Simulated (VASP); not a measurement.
# Mn3O4 (Hausmannite) with PBEsol + U: from relaxation to properties, part 5 of 6

What structure and properties does PBEsol + U give Mn3O4 (Hausmannite), and how near are they to the measured ones? The start is a cell from a database of measured crystal structures.

VASP 6.6.1; PBEsol, DFT+U (Mn d 4 eV), spin-polarised from a ferromagnetic start; plane waves and PAW (Mn_pv, O).

Still holding for the runs below: The magnetic state follows from one typed start and may not be the lowest.

So far, gap on the k-mesh (eV): step 2 (full relaxation (PBEsol + U)) 0.661. The relaxed cell has a = 5.826, c = 9.414 Å (conventional setting).

### 5. Bands along the symmetry lines (PBEsol + U)

Levels along the symmetry lines show where the bands peak and cross; KPOINTS_OPT computes them in the converged potential.

File INCAR:

```
SYSTEM = Mn3O4
PREC = Accurate
ENCUT = 520
EDIFF = 1E-06
NELM = 100
ISMEAR = 0
SIGMA = 0.05
LREAL = .FALSE.
ALGO = Normal
GGA = PS
NBANDS = 118
ISPIN = 2
MAGMOM = 4.558 4.558 3.944 3.944 3.944 3.944 0.006 0.006 0.006 0.006 0.006 0.006 0.006 0.006
LDAU = .TRUE.
LDAUTYPE = 2
LDAUL = 2 -1
LDAUU = 4 0
LDAUJ = 0 0
LDAUPRINT = 1
LASPH = .TRUE.
LMAXMIX = 4
LORBIT = 11
LWAVE = .FALSE.
LCHARG = .FALSE.
KPAR = 8
```

File POSCAR:

```
Mn3O4
1.0
   -2.9131705325      2.9131705325      4.7069002559
    2.9131705325     -2.9131705325      4.7069002559
    2.9131705325      2.9131705325     -4.7069002559
Mn O
6 8
Direct
    0.0000000000      0.0000000000      0.0000000000
    0.7500000000      0.2500000000      0.5000000000
    0.8750000000      0.6250000000      0.2500000000
    0.3750000000      0.6250000000      0.2500000000
    0.3750000000      0.6250000000      0.7500000000
    0.3750000000      0.1250000000      0.7500000000
    0.6067320999      0.3836921715      0.2230399284
    0.1336921715      0.4106522430      0.2769600716
    0.1606522430      0.3836921715      0.7769600716
    0.1336921715      0.8567320999      0.7230399284
    0.1432679001      0.8663078285      0.2769600716
    0.6163078285      0.3932679001      0.7769600716
    0.5893477570      0.8663078285      0.7230399284
    0.6163078285      0.8393477570      0.2230399284
```

File KPOINTS:

```
Automatic mesh
0
Gamma
7 7 7
0 0 0
```

File KPOINTS_OPT:

```
Line mode
12
Line-mode
Reciprocal
  0.00000000   0.00000000   0.00000000 GAMMA
  0.50000000  -0.50000000   0.00000000 X

  0.50000000  -0.50000000   0.00000000 X
  0.50000000  -0.50000000   0.19152780 Y

  0.50000000  -0.50000000   0.19152780 Y
  0.34576390  -0.34576390   0.34576390 S

  0.34576390  -0.34576390   0.34576390 S
  0.00000000   0.00000000   0.00000000 GAMMA

  0.00000000   0.00000000   0.00000000 GAMMA
  0.50000000   0.50000000  -0.50000000 Z

  0.50000000   0.50000000  -0.50000000 Z
  0.65423610   0.34576390  -0.34576390 S1

  0.65423610   0.34576390  -0.34576390 S1
  0.50000000   0.00000000   0.00000000 N

  0.50000000   0.00000000   0.00000000 N
  0.75000000  -0.25000000  -0.25000000 P

  0.75000000  -0.25000000  -0.25000000 P
  0.80847220   0.19152780  -0.50000000 Y1

  0.80847220   0.19152780  -0.50000000 Y1
  0.50000000   0.50000000  -0.50000000 Z

  0.50000000  -0.50000000   0.00000000 X
  0.75000000  -0.25000000  -0.25000000 P
```

Potentials, in the order of the species: Mn_pv and O (PBE family, release 64).

Command:

```sh
> mpirun -np 8 vasp_std
```

What it wrote:

```text
[... set-up lines as in an earlier step ...]
 entering main loop
       N       E                     dE             d eps       ncg     rms          rms(c)
DAV:   1     0.170348560383E+04    0.17035E+04   -0.60871E+04 19104   0.129E+03
DAV:   2     0.822051773621E+02   -0.16213E+04   -0.14549E+04 18880   0.405E+02
DAV:   3    -0.119951549734E+03   -0.20216E+03   -0.19166E+03 20326   0.157E+02
DAV:   4    -0.126360705800E+03   -0.64092E+01   -0.63612E+01 20582   0.285E+01
DAV:   5    -0.126409419921E+03   -0.48714E-01   -0.48706E-01 20212   0.257E+00    0.483E+01
DAV:   6    -0.110226065185E+03    0.16183E+02   -0.50823E+01 23388   0.540E+01    0.431E+01
DAV:   7    -0.111791151242E+03   -0.15651E+01   -0.14023E+01 20156   0.259E+01    0.264E+01
DAV:   8    -0.111851351549E+03   -0.60200E-01   -0.19241E+00 20572   0.522E+00    0.161E+01
DAV:   9    -0.111743740930E+03    0.10761E+00   -0.23528E-01 19924   0.433E+00    0.304E+00
DAV:  10    -0.111751276437E+03   -0.75355E-02   -0.14572E-01 20500   0.337E+00    0.109E+00
DAV:  11    -0.111753546204E+03   -0.22698E-02   -0.11715E-02 20520   0.416E-01    0.497E-01
DAV:  12    -0.111753816959E+03   -0.27076E-03   -0.12447E-03 20442   0.179E-01    0.306E-01
DAV:  13    -0.111754082286E+03   -0.26533E-03   -0.48909E-04 19902   0.147E-01    0.870E-02
DAV:  14    -0.111754132975E+03   -0.50689E-04   -0.72188E-05 19918   0.436E-02    0.308E-02
DAV:  15    -0.111754140573E+03   -0.75979E-05   -0.10762E-05 19054   0.144E-02    0.143E-02
DAV:  16    -0.111754141539E+03   -0.96578E-06   -0.88111E-07 14934   0.594E-03
   1 F= -.11175414E+03 E0= -.11175414E+03  d E =-.192866E-10  mag=    26.0000
 Start KPOINTS_OPT (optional k-point list driver)
k-point batch [1-40\132]
       N       E                     dE             ncg
DAV:   1     0.364013949441E+04   -0.99436E+05    19064
DAV:   2    -0.569162099825E+05   -0.60556E+05    18880
DAV:   3    -0.640639688370E+05   -0.71478E+04    20440
DAV:   4    -0.643145490989E+05   -0.25058E+03    20534
DAV:   5    -0.643165868809E+05   -0.20378E+01    20584
DAV:   6    -0.643166332381E+05   -0.46357E-01    20846
DAV:   7    -0.643166348254E+05   -0.15873E-02    21076
DAV:   8    -0.643166348897E+05   -0.64293E-04    20592
DAV:   9    -0.643166348922E+05   -0.25214E-05    13606
DAV:  10    -0.643166348926E+05   -0.36466E-06    11696
[...]
k-point batch [121-132\132]
       N       E                     dE             ncg
DAV:   1     0.855706705292E+05   -0.36637E+05     5696
DAV:   2     0.673508962127E+05   -0.18220E+05     5664
DAV:   3     0.651849533720E+05   -0.21659E+04     6130
DAV:   4     0.651081020307E+05   -0.76851E+02     6128
DAV:   5     0.651074841159E+05   -0.61791E+00     6056
DAV:   6     0.651074702374E+05   -0.13879E-01     6218
DAV:   7     0.651074697618E+05   -0.47555E-03     6224
DAV:   8     0.651074697427E+05   -0.19172E-04     6138
DAV:   9     0.651074697419E+05   -0.75629E-06     3952
```

The job ended after 14 min (8 MPI ranks of Intel Xeon Platinum 8375C at 2.90GHz (Ice Lake), shared host; peak memory 13 GiB; 1.9 h of CPU time).

Parts of OUTCAR (step 5):

```text
   k-points           NKPTS =     40   k-points in BZ     NKDIM =     40   number of bands    NBANDS=    118

   NELECT =     126.0000    total number of electrons

atom =   1  type =  1  l = 2

 onsite density matrix

spin component  1

  0.9371  0.0000  0.0000 -0.0000 -0.0000
  0.0000  0.9365 -0.0000  0.0000 -0.0000
  0.0000 -0.0000  0.9436  0.0000 -0.0000
 -0.0000  0.0000  0.0000  0.9365  0.0000
 -0.0000 -0.0000 -0.0000  0.0000  0.9537

spin component  2

  0.0194  0.0000  0.0000  0.0000  0.0000
  0.0000  0.0651 -0.0000  0.0000  0.0000
  0.0000 -0.0000  0.0234  0.0000 -0.0000
  0.0000  0.0000  0.0000  0.0651  0.0000
  0.0000  0.0000 -0.0000  0.0000  0.0567

 occupancies and eigenvectors

  o =  0.0194  v =  0.0000  0.0000  0.0000  0.0000  0.0000  1.0000  0.0000  0.0000  0.0000  0.0000      0.0000  0.0000  0.0000  0.0000  0.0000  0.0000  0.0000  0.0000  0.0000  0.0000
  o =  0.0234  v =  0.0000  0.0000  0.0000  0.0000  0.0000  0.0000 -0.0000  1.0000 -0.0000  0.0000      0.0000  0.0000  0.0000  0.0000  0.0000  0.0000  0.0000  0.0000  0.0000  0.0000
  o =  0.0567  v =  0.0000  0.0000  0.0000  0.0000  0.0000  0.0000  0.0000  0.0000  0.0000 -1.0000      0.0000  0.0000  0.0000  0.0000  0.0000  0.0000  0.0000  0.0000  0.0000  0.0000
  o =  0.0651  v =  0.0000  0.0000  0.0000  0.0000  0.0000  0.0000  0.2492  0.0000  0.9684  0.0000      0.0000  0.0000  0.0000  0.0000  0.0000  0.0000  0.0000  0.0000  0.0000  0.0000
  o =  0.0651  v =  0.0000  0.0000  0.0000  0.0000  0.0000  0.0000 -0.9684 -0.0000  0.2492 -0.0000      0.0000  0.0000  0.0000  0.0000  0.0000  0.0000  0.0000  0.0000  0.0000  0.0000
  o =  0.9365  v =  0.0000  0.9096  0.0000 -0.4154  0.0000  0.0000  0.0000  0.0000  0.0000  0.0000      0.0000  0.0000  0.0000  0.0000  0.0000  0.0000  0.0000  0.0000  0.0000  0.0000
  o =  0.9365  v =  0.0000 -0.4154  0.0000 -0.9096 -0.0000  0.0000  0.0000  0.0000  0.0000  0.0000      0.0000  0.0000  0.0000  0.0000  0.0000  0.0000  0.0000  0.0000  0.0000  0.0000
  o =  0.9371  v =  1.0000  0.0000  0.0000  0.0000  0.0000  0.0000  0.0000  0.0000  0.0000  0.0000      0.0000  0.0000  0.0000  0.0000  0.0000  0.0000  0.0000  0.0000  0.0000  0.0000
  o =  0.9436  v =  0.0000  0.0000 -1.0000 -0.0000 -0.0000  0.0000  0.0000  0.0000  0.0000  0.0000      0.0000  0.0000  0.0000  0.0000  0.0000  0.0000  0.0000  0.0000  0.0000  0.0000
  o =  0.9537  v =  0.0000 -0.0000 -0.0000 -0.0000  1.0000  0.0000  0.0000  0.0000  0.0000  0.0000      0.0000  0.0000  0.0000  0.0000  0.0000  0.0000  0.0000  0.0000  0.0000  0.0000

atom =   2  type =  1  l = 2

 onsite density matrix

spin component  1

  0.9371  0.0000  0.0000 -0.0000 -0.0000
  0.0000  0.9365 -0.0000  0.0000 -0.0000
  0.0000 -0.0000  0.9436  0.0000  0.0000
 -0.0000  0.0000  0.0000  0.9365  0.0000
 -0.0000 -0.0000  0.0000  0.0000  0.9537

spin component  2

  0.0194  0.0000  0.0000  0.0000  0.0000
  0.0000  0.0651  0.0000  0.0000  0.0000
  0.0000  0.0000  0.0234  0.0000  0.0000
  0.0000  0.0000  0.0000  0.0651  0.0000
  0.0000  0.0000  0.0000  0.0000  0.0567

 occupancies and eigenvectors

  o =  0.0194  v =  0.0000  0.0000  0.0000  0.0000  0.0000  1.0000  0.0000  0.0000  0.0000  0.0000      0.0000  0.0000  0.0000  0.0000  0.0000  0.0000  0.0000  0.0000  0.0000  0.0000
  o =  0.0234  v =  0.0000  0.0000  0.0000  0.0000  0.0000  0.0000 -0.0000  1.0000  0.0000 -0.0000      0.0000  0.0000  0.0000  0.0000  0.0000  0.0000  0.0000  0.0000  0.0000  0.0000
  o =  0.0567  v =  0.0000  0.0000  0.0000  0.0000  0.0000  0.0000 -0.0000  0.0000 -0.0000  1.0000      0.0000  0.0000  0.0000  0.0000  0.0000  0.0000  0.0000  0.0000  0.0000  0.0000
  o =  0.0651  v =  0.0000  0.0000  0.0000  0.0000  0.0000  0.0000  0.7857  0.0000  0.6187  0.0000      0.0000  0.0000  0.0000  0.0000  0.0000  0.0000  0.0000  0.0000  0.0000  0.0000
  o =  0.0651  v =  0.0000  0.0000  0.0000  0.0000  0.0000  0.0000 -0.6187 -0.0000  0.7857 -0.0000      0.0000  0.0000  0.0000  0.0000  0.0000  0.0000  0.0000  0.0000  0.0000  0.0000
[...]
o =  0.0370  v =  0.0000  0.0000  0.0000  0.0000  0.0000 -0.0412  0.9992  0.0000 -0.0000  0.0000      0.0000  0.0000  0.0000  0.0000  0.0000  0.0000  0.0000  0.0000  0.0000  0.0000
  o =  0.0423  v =  0.0000  0.0000  0.0000  0.0000  0.0000  0.0000  0.0000 -0.0214  0.9979  0.0604      0.0000  0.0000  0.0000  0.0000  0.0000  0.0000  0.0000  0.0000  0.0000  0.0000
  o =  0.0542  v =  0.0000  0.0000  0.0000  0.0000  0.0000 -0.0000 -0.0000  0.1440 -0.0567  0.9880      0.0000  0.0000  0.0000  0.0000  0.0000  0.0000  0.0000  0.0000  0.0000  0.0000
  o =  0.1172  v =  0.0000  0.0000  0.0000  0.0000  0.0000  0.0000  0.0000 -0.9893 -0.0298  0.1425      0.0000  0.0000  0.0000  0.0000  0.0000  0.0000  0.0000  0.0000  0.0000  0.0000
  o =  0.2438  v =  0.0000  0.0000  0.0000  0.0000  0.0000 -0.9992 -0.0412 -0.0000  0.0000 -0.0000      0.0000  0.0000  0.0000  0.0000  0.0000  0.0000  0.0000  0.0000  0.0000  0.0000
  o =  0.5178  v = -0.9995 -0.0324 -0.0000  0.0000 -0.0000  0.0000  0.0000  0.0000  0.0000  0.0000      0.0000  0.0000  0.0000  0.0000  0.0000  0.0000  0.0000  0.0000  0.0000  0.0000
  o =  0.9531  v =  0.0324 -0.9995 -0.0000  0.0000 -0.0000  0.0000  0.0000  0.0000  0.0000  0.0000      0.0000  0.0000  0.0000  0.0000  0.0000  0.0000  0.0000  0.0000  0.0000  0.0000
  o =  0.9546  v =  0.0000  0.0000 -0.0733  0.9962  0.0477  0.0000  0.0000  0.0000  0.0000  0.0000      0.0000  0.0000  0.0000  0.0000  0.0000  0.0000  0.0000  0.0000  0.0000  0.0000
  o =  0.9635  v =  0.0000  0.0000 -0.1172  0.0389 -0.9923  0.0000  0.0000  0.0000  0.0000  0.0000      0.0000  0.0000  0.0000  0.0000  0.0000  0.0000  0.0000  0.0000  0.0000  0.0000
  o =  0.9801  v =  0.0000 -0.0000  0.9904  0.0783 -0.1139  0.0000  0.0000  0.0000  0.0000  0.0000      0.0000  0.0000  0.0000  0.0000  0.0000  0.0000  0.0000  0.0000  0.0000  0.0000

 E-fermi :   5.2725

 spin component 1
 k-point     1 :       0.0000    0.0000    0.0000
  band No.  band energies     occupation
    ...
     72       4.3142      1.00000
     73       4.8248      1.00000
     74       4.8248      1.00000
     75       4.8484      1.00000
     76       5.0816      1.00000
     77       6.5689      0.00000
     78       6.5689      0.00000
     79       6.7867      0.00000
     80       6.9319      0.00000
     81       7.3672      0.00000
    ...

 k-point     2 :       0.1429    0.0000    0.0000
  band No.  band energies     occupation
    ...
     72       4.2824      1.00000
     73       4.7344      1.00000
     74       4.7568      1.00000
     75       4.8349      1.00000
     76       5.0294      1.00000
     77       6.4783      0.00000
     78       6.5256      0.00000
     79       6.7001      0.00000
     80       6.8847      0.00000
     81       7.6735      0.00000
    ...

  Total        0.0343975      0.0343975     -0.0110088      0.0000000      0.0000000      0.0000000
  in kB        0.3449141      0.3449141     -0.1103884      0.0000000      0.0000000      0.0000000
  external PRESSURE =       0.1931466 kB  Pullay stress =       0.0000000 kB

 POSITION                                       TOTAL-FORCE (eV/Angst)
 -----------------------------------------------------------------------------------
      0.00000      0.00000      0.00000        -0.000000      0.000000      0.000000
      0.00000      2.91317      2.35345        -0.000000      0.000000      0.000000
      0.00000      1.45659      5.88363        -0.000000      0.000000      0.000000
      1.45659     -0.00000      3.53018        -0.000000      0.000000      0.000000
      2.91317      1.45659      1.17673        -0.000000      0.000000      0.000000
      1.45659      2.91317     -1.17673        -0.000000      0.000000      0.000000
      0.00000      1.29951      3.61200        -0.000000      0.003522     -0.006733
      1.61366      0.00000      1.25855        -0.003522      0.000000     -0.006733
      2.91317      1.61366     -1.09490        -0.000000     -0.003522     -0.006733
      4.21268      0.00000      1.25855         0.003522      0.000000     -0.006733
      2.91317     -1.29951      3.44835        -0.000000     -0.003522      0.006733
      1.61366      2.91317      1.09490        -0.003522      0.000000      0.006733
      2.91317      1.29951      3.44835        -0.000000      0.003522      0.006733
      1.29951     -0.00000      5.80180         0.003522      0.000000      0.006733
 -----------------------------------------------------------------------------------
    total drift:                                0.000000     -0.000000      0.000000

  FREE ENERGIE OF THE ION-ELECTRON SYSTEM (eV)
  ---------------------------------------------------
  free  energy   TOTEN  =      -111.7541415387 eV

  energy  without entropy=     -111.7541415386  energy(sigma->0) =     -111.75414154

[... 10 parts as in an earlier step ...]

[... 12 further parts left out ...]
```

This step gave:

| Property | Result |
| --- | --- |
| bands | 118 |
| Fermi energy | 5.272 eV |
| pressure | 0.01931 GPa |
| least gap on mesh and path | 0.6534 eV |
| least direct gap on mesh and path | 0.8960 eV |
| conduction bottom at k | 0.7045, -0.2045, -0.2045 |
| least direct gap at k | 0.6591, -0.1591, -0.1591 |

Spin up. The electronic bands at the labelled points (eV, zero at the valence-band top; v1 is the highest filled band, c1 the lowest empty one):

```tsv
point	v4	v3	v2	v1	c1	c2	c3	c4
Γ	-0.26	-0.26	-0.23	0.00	1.49	1.49	1.71	1.85
0.45 of the way	-0.50	-0.36	-0.25	-0.21	1.06	1.29	1.37	1.43
X	-0.82	-0.82	-0.50	-0.50	0.76	0.76	0.91	0.91
0.45 of the way	-0.81	-0.81	-0.53	-0.53	0.80	0.80	0.99	0.99
Y	-0.85	-0.85	-0.64	-0.64	0.96	0.96	1.24	1.24
0.45 of the way	-0.95	-0.92	-0.77	-0.63	1.09	1.16	1.34	1.54
S	-0.99	-0.97	-0.84	-0.61	1.16	1.29	1.40	1.74
0.45 of the way	-0.54	-0.44	-0.35	-0.26	1.08	1.24	1.27	1.74
Γ	-0.26	-0.26	-0.23	0.00	1.49	1.49	1.71	1.85
0.45 of the way	-0.71	-0.52	-0.52	-0.31	1.50	1.50	1.72	1.82
Z	-1.24	-1.24	-0.83	-0.83	1.50	1.50	1.76	1.76
0.45 of the way	-1.21	-1.09	-0.86	-0.78	1.41	1.45	1.66	1.76
S1	-0.99	-0.97	-0.84	-0.61	1.16	1.29	1.40	1.74
0.45 of the way	-0.89	-0.84	-0.73	-0.30	1.06	1.22	1.28	1.73
N	-0.83	-0.69	-0.58	-0.08	1.02	1.20	1.20	1.73
0.45 of the way	-0.70	-0.69	-0.53	-0.14	0.80	1.03	1.04	1.33
P	-0.67	-0.67	-0.34	-0.34	0.69	0.69	0.84	0.84
0.55 of the way	-0.73	-0.72	-0.59	-0.38	0.74	0.85	0.99	1.00
Y1	-0.85	-0.85	-0.64	-0.64	0.96	0.96	1.24	1.24
0.55 of the way	-1.10	-1.10	-0.80	-0.80	1.36	1.36	1.64	1.64
Z	-1.24	-1.24	-0.83	-0.83	1.50	1.50	1.76	1.76
jump to X	-0.82	-0.82	-0.50	-0.50	0.76	0.76	0.91	0.91
0.45 of the way	-0.72	-0.72	-0.45	-0.45	0.73	0.73	0.88	0.88
P	-0.67	-0.67	-0.34	-0.34	0.69	0.69	0.84	0.84
```

Of the projections kept (Mn, O), the largest for each band there; the rest of the weight can lie on other orbitals:

```tsv
point	v4	v3	v2	v1	c1	c2	c3	c4
Γ	O 0.55	O 0.55	O 0.53	O 0.56	Mn 0.58	Mn 0.58	Mn 0.55	Mn 0.54
X	Mn 0.56	Mn 0.56	Mn 0.53	Mn 0.53	Mn 0.64	Mn 0.64	Mn 0.67	Mn 0.67
Y	Mn 0.50	Mn 0.50	Mn 0.53	Mn 0.53	Mn 0.66	Mn 0.66	Mn 0.61	Mn 0.61
S	Mn 0.54	O 0.51	Mn 0.54	Mn 0.51	Mn 0.65	Mn 0.61	Mn 0.60	Mn 0.55
Γ	O 0.55	O 0.55	O 0.53	O 0.56	Mn 0.58	Mn 0.58	Mn 0.55	Mn 0.54
Z	Mn 0.65	Mn 0.65	O 0.52	O 0.52	Mn 0.58	Mn 0.58	Mn 0.54	Mn 0.54
```

Spin down. The electronic bands at the labelled points (eV, zero at the valence-band top; v1 is the highest filled band, c1 the lowest empty one):

```tsv
point	v4	v3	v2	v1	c1	c2	c3	c4
Γ	-2.62	-2.36	-2.36	-2.16	1.84	2.12	2.54	2.93
0.45 of the way	-2.86	-2.83	-2.39	-2.28	2.17	2.52	2.72	3.02
X	-3.10	-3.10	-2.39	-2.39	2.63	2.63	2.97	2.97
0.45 of the way	-3.04	-3.04	-2.43	-2.43	2.67	2.67	2.99	2.99
Y	-2.91	-2.91	-2.55	-2.55	2.76	2.76	2.97	2.97
0.45 of the way	-2.87	-2.73	-2.61	-2.58	2.68	2.87	2.87	3.05
S	-2.88	-2.84	-2.56	-2.44	2.59	2.85	2.89	3.01
0.45 of the way	-2.76	-2.62	-2.40	-2.37	2.30	2.54	2.67	3.12
Γ	-2.62	-2.36	-2.36	-2.16	1.84	2.12	2.54	2.93
0.45 of the way	-2.61	-2.61	-2.42	-2.42	2.18	2.26	2.84	2.89
Z	-2.66	-2.66	-2.43	-2.43	2.58	2.58	3.01	3.01
0.45 of the way	-2.73	-2.63	-2.56	-2.44	2.58	2.66	2.98	3.04
S1	-2.88	-2.84	-2.56	-2.44	2.59	2.85	2.89	3.01
0.45 of the way	-2.84	-2.55	-2.53	-2.43	2.60	2.66	2.83	3.05
N	-2.75	-2.55	-2.42	-2.34	2.53	2.59	2.71	3.15
0.45 of the way	-2.78	-2.78	-2.59	-2.39	2.66	2.67	2.83	3.06
P	-2.76	-2.76	-2.61	-2.61	2.78	2.78	2.95	2.95
0.55 of the way	-3.09	-2.86	-2.59	-2.40	2.65	2.80	2.98	3.03
Y1	-2.91	-2.91	-2.55	-2.55	2.76	2.76	2.97	2.97
0.55 of the way	-2.68	-2.68	-2.56	-2.56	2.66	2.66	3.01	3.01
Z	-2.66	-2.66	-2.43	-2.43	2.58	2.58	3.01	3.01
jump to X	-3.10	-3.10	-2.39	-2.39	2.63	2.63	2.97	2.97
0.45 of the way	-2.98	-2.98	-2.45	-2.45	2.69	2.69	2.98	2.98
P	-2.76	-2.76	-2.61	-2.61	2.78	2.78	2.95	2.95
```

Of the projections kept (Mn, O), the largest for each band there; the rest of the weight can lie on other orbitals:

```tsv
point	v4	v3	v2	v1	c1	c2	c3	c4
Γ	O 0.94	O 0.93	O 0.93	O 0.94	Mn 1.00	Mn 0.98	Mn 0.81	Mn 0.96
X	O 0.86	O 0.86	O 0.93	O 0.93	Mn 0.95	Mn 0.95	Mn 0.94	Mn 0.94
Y	O 0.86	O 0.86	O 0.90	O 0.90	Mn 0.94	Mn 0.94	Mn 0.94	Mn 0.94
S	O 0.88	O 0.87	O 0.90	O 0.92	Mn 0.95	Mn 0.95	Mn 0.95	Mn 0.94
Γ	O 0.94	O 0.93	O 0.93	O 0.94	Mn 1.00	Mn 0.98	Mn 0.81	Mn 0.96
Z	O 0.89	O 0.89	O 0.93	O 0.93	Mn 0.96	Mn 0.96	Mn 0.95	Mn 0.95
```

The path finds the gap of the mesh within 0.02 eV, so the mesh comes close to both band edges.

[end of part 5 of 6]

[Lines on the potential files, build, host, timing and source positions are cut from VASP's logs without a mark.]

[Logs are printed without paths, hosts, clocks, repeated set-up lines and the standing remarks that a program may print on its own settings, such as how far it seeks lower states.]

[Hosts, paths, dates, database ids (printed as entryN), source tags and the programs' standing remarks are cut or masked in the printed files.]

[A measured line is paired with the nearest computed mode of its activity, which favours agreement.]

[In band tables of VASP the shares of atoms and orbitals are scaled to a sum of 1 inside the atoms' spheres.]
